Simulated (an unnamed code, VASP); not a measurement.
# AlCo in two plane-wave programs, part 2 of 2

Aim: how closely do two programs agree when they are given the same cell, functional and k mesh? The structure shown is the end of the unnamed-code relaxation below.

VASP 6.6.1 and the unnamed code.

So far: The structure; the unnamed code: relaxation, LDA; VASP: single point, LDA, pair 1; Comparison; VASP: single point, LDA, pair 2.

## Step 6: VASP: single point, LDA, pair 2 (continued)

Level of this step: LDA, no spin polarisation; plane waves and PAW (Al, Co) (VASP).

Numbers of over 12 decimals in the logs are rounded to 6 here.

OUTCAR, selected parts (step 6):

```text
  Total        1.4210013      1.4210013      1.4210013     -0.6824655     -0.6824655     -0.6824655
  in kB      109.1230745    109.1230745    109.1230745    -52.4086324    -52.4086324    -52.4086324
  external PRESSURE =     109.1230745 kB  Pullay stress =       0.0000000 kB

 POSITION                                       TOTAL-FORCE (eV/Angst)
 -----------------------------------------------------------------------------------
      0.00000      0.00000      0.00000         0.000000     -0.000000      0.000000
      1.42092      1.42092      1.42092        -0.000000      0.000000      0.000000
 -----------------------------------------------------------------------------------
    total drift:                                0.000000     -0.000000     -0.000000

  FREE ENERGIE OF THE ION-ELECTRON SYSTEM (eV)
  ---------------------------------------------------
  free  energy   TOTEN  =       -13.6443391322 eV

  energy  without entropy=      -13.6464613728  energy(sigma->0) =      -13.64504655

[... 1 part as in an earlier step ...]

[... 2 further parts left out ...]
[key lines of the parts left out:]
E-fermi :  11.7727
```

The run ends at a pressure of 10.91 GPa.

## Step 7: Side by side

What differs besides the data sets and the points named for the pairs above, as far as they apply: the data sets hold 20 valence electrons in the unnamed code (on its PAW soft_1 files) and 12 in VASP. Total energies have different zeros and are not compared.

The two programs side by side:

```
      quantity  unnamed  VASP  difference
pressure (GPa)   10.48  10.91       -0.44
```

## Step 8: unnamed code: relaxation, LDA

This run makes the geometry at which the two programs are then compared. The cell compared in this pair holds 21.16 Å³, against 20.86 Å³ for the pair before.

The structure compared here is the end of the unnamed-code relaxation.

input.yaml reads:

```yaml
crystal:
  lattice:
    - [2.7609140508, 0.0234465411, 0.0234465411]
    - [0.0234465411, 2.7609140508, 0.0234465411]
    - [0.0234465411, 0.0234465411, 2.7609140508]
  atoms:
    - { symbol: Al, position: [0.0, 0.0, 0.0] }
    - { symbol: Co, position: [0.5, 0.5, 0.5] }
  conventional_axes: [[1, -1, 0], [0, 1, -1], [1, 1, 1]]
kpoints:
  mp_grid: { grid: [16, 16, 16] }
hamiltonian:
  xc: lda
  pseudopotentials: { kind: paw, paw: { folder: soft_1 }, xc_functional: pbe }
scf:
  occupations: { method: methfessel_paxton, width: 0.2 }
output:
  forces: true
  stress: true
  eigenvalues: true
relax:
  adjacent_minimum: "off"
  f_tol: 0.001
  max_steps: 60
  cell: { stress_tol: 0.01, fix: [a, b, gamma] }
```

Started as:

```
$ dft run input.yaml --threads 4 --pin off --max-ram 10240MiB --backend cpu --events-out ev --progress --plain --runs-dir out
```

The log of the run:

```text
[...]
Crystal: 2 atoms, lattice volume = 21.041 Å³
Basis set: ecut = 420 eV, 425 PW (Γ)
Bands: 14, of which v1, the nominal top of the filled ones, is band 10 counted from 1 (9 counted from 0)
Symmetry: 12 space group operations
[...]
k-points: 417 of 4096
[...]
k-point 416: bands = [... 6 lower, 11.4193, 15.4820, 15.4820, 17.7616, 18.2993, 18.2993, 20.6644, 21.3738]
--- Relaxed structure (4 steps of the walk, 4 accepted, 1 SCFs on fresh bases) ---
[...]
cell:  # Å, volume = 21.1612 Å³
    - [2.766264, 0.028797, 0.028797]
    - [0.028797, 2.766264, 0.028797]
    - [0.028797, 0.028797, 2.766264]
  atoms:
    - { symbol: Al, position: [0, 0, 0] }
    - { symbol: Co, position: [0.500000, 0.500000, 0.5] }
[key lines of the parts left out:]
SCF converged after 5 iterations
Free energy (F): -5576.974402 eV
Fermi energy:    15.752824 eV
P = ⅓ Tr σ = 6.7469 GPa (67.469 kbar)
```

Wall time 24 s (4 threads of AMD EPYC (Zen 3), shared host); peak memory 0.46 GiB.

## Step 9: VASP: single point, LDA, pair 3

The same cell, functional (in two slightly different forms), mesh and smearing now go to VASP, with its own data sets.

INCAR reads:

```
SYSTEM = AlCo
PREC = Accurate
ENCUT = 600
EDIFF = 1E-06
NELM = 120
ISMEAR = 1
SIGMA = 0.2
LREAL = .FALSE.
ALGO = Normal
GGA = CA
NBANDS = 12
LASPH = .TRUE.
LORBIT = 11
LWAVE = .FALSE.
LCHARG = .FALSE.
ISIF = 2
GGA_COMPAT = .FALSE.
KPAR = 2
```

POSCAR reads:

```
AlCo
1.0
    2.7662642161      0.0287967064      0.0287967064
    0.0287967064      2.7662642161      0.0287967064
    0.0287967064      0.0287967064      2.7662642161
Al Co
1 1
Direct
    0.0000000000      0.0000000000      0.0000000000
    0.5000000000      0.5000000000      0.5000000000
```

KPOINTS reads:

```
Automatic mesh
0
Gamma
16 16 16
0 0 0
```

Potentials, in the order of the species: Al and Co (LDA family, release 64).

Started as:

```
$ mpirun -np 2 vasp_std
```

The log of the run:

```text
[... set-up lines as in an earlier step ...]
 entering main loop
       N       E                     dE             d eps       ncg     rms          rms(c)
DAV:   1     0.398343527535E+02    0.39834E+02   -0.59682E+03 10128   0.122E+03
DAV:   2    -0.135405203700E+02   -0.53375E+02   -0.49220E+02 10240   0.196E+02
DAV:   3    -0.153244341571E+02   -0.17839E+01   -0.17673E+01 12048   0.422E+01
DAV:   4    -0.153499797494E+02   -0.25546E-01   -0.25537E-01 11220   0.452E+00
[...]
DAV:  10    -0.136798741472E+02    0.44973E-03   -0.35515E-04 11388   0.160E-01    0.141E-01
DAV:  11    -0.136798573675E+02    0.16780E-04   -0.14987E-05 12492   0.318E-02    0.986E-03
DAV:  12    -0.136798565919E+02    0.77558E-06   -0.12090E-06  7588   0.124E-02
   1 F= -.13679857E+02 E0= -.13680539E+02  d E =0.204595E-02
```

OUTCAR, selected parts (step 9):

```text
  Total        0.9448293      0.9448293      0.9448293     -0.4453931     -0.4453931     -0.4453931
  in kB       71.5357605     71.5357605     71.5357605    -33.7219963    -33.7219963    -33.7219963
  external PRESSURE =      71.5357605 kB  Pullay stress =       0.0000000 kB

 POSITION                                       TOTAL-FORCE (eV/Angst)
 -----------------------------------------------------------------------------------
      0.00000      0.00000      0.00000         0.000000     -0.000000      0.000000
      1.41193      1.41193      1.41193        -0.000000      0.000000     -0.000000
 -----------------------------------------------------------------------------------
    total drift:                                0.000000     -0.000000     -0.000000

  FREE ENERGIE OF THE ION-ELECTRON SYSTEM (eV)
  ---------------------------------------------------
  free  energy   TOTEN  =       -13.6798565919 eV

  energy  without entropy=      -13.6819025450  energy(sigma->0) =      -13.68053858

[... 1 part as in an earlier step ...]

[... 2 further parts left out ...]
[key lines of the parts left out:]
E-fermi :  11.5649
```

The run ends at a pressure of 7.15 GPa.

## Step 10: Differences

What differs besides the data sets and the points named for the pairs above, as far as they apply: the data sets hold 20 valence electrons in the unnamed code (on its PAW soft_1 files) and 12 in VASP. Total energies have different zeros and are not compared.

The two programs side by side:

```
      quantity  unnamed  VASP  difference
pressure (GPa)    6.75  7.15       -0.41
```

## Step 11: What came out

- difference in pressure (single point, LDA, pair 1): -0.48 GPa
- difference in pressure (single point, LDA, pair 2): -0.44 GPa
- difference in pressure (single point, LDA, pair 3): -0.41 GPa

In words: The difference in pressure is -0.48 GPa (single point, LDA, pair 1), within the 1 GPa picked in this series as the mark of a large difference. The data sets hold unlike numbers of valence electrons (20 in the unnamed code and 12 in VASP), so part of the differences may come from the potentials. 5 further pairs of this series are not shown here. Such differences can come from data sets, numerical settings and the points named under the comparisons, not from the functional's error against experiment.

[Lines on the potential files, build, host, timing and source positions are cut from VASP's logs without a mark.]

[Logs are printed without paths, hosts, clocks, repeated set-up lines and the standing remarks that a program may print on its own settings, such as how far it seeks lower states.]

[Hosts, paths, dates, database ids (printed as entryN), source tags and the programs' standing remarks are cut or masked in the printed files.]

[VASP runs that did not converge can be left out without a line of their own.]
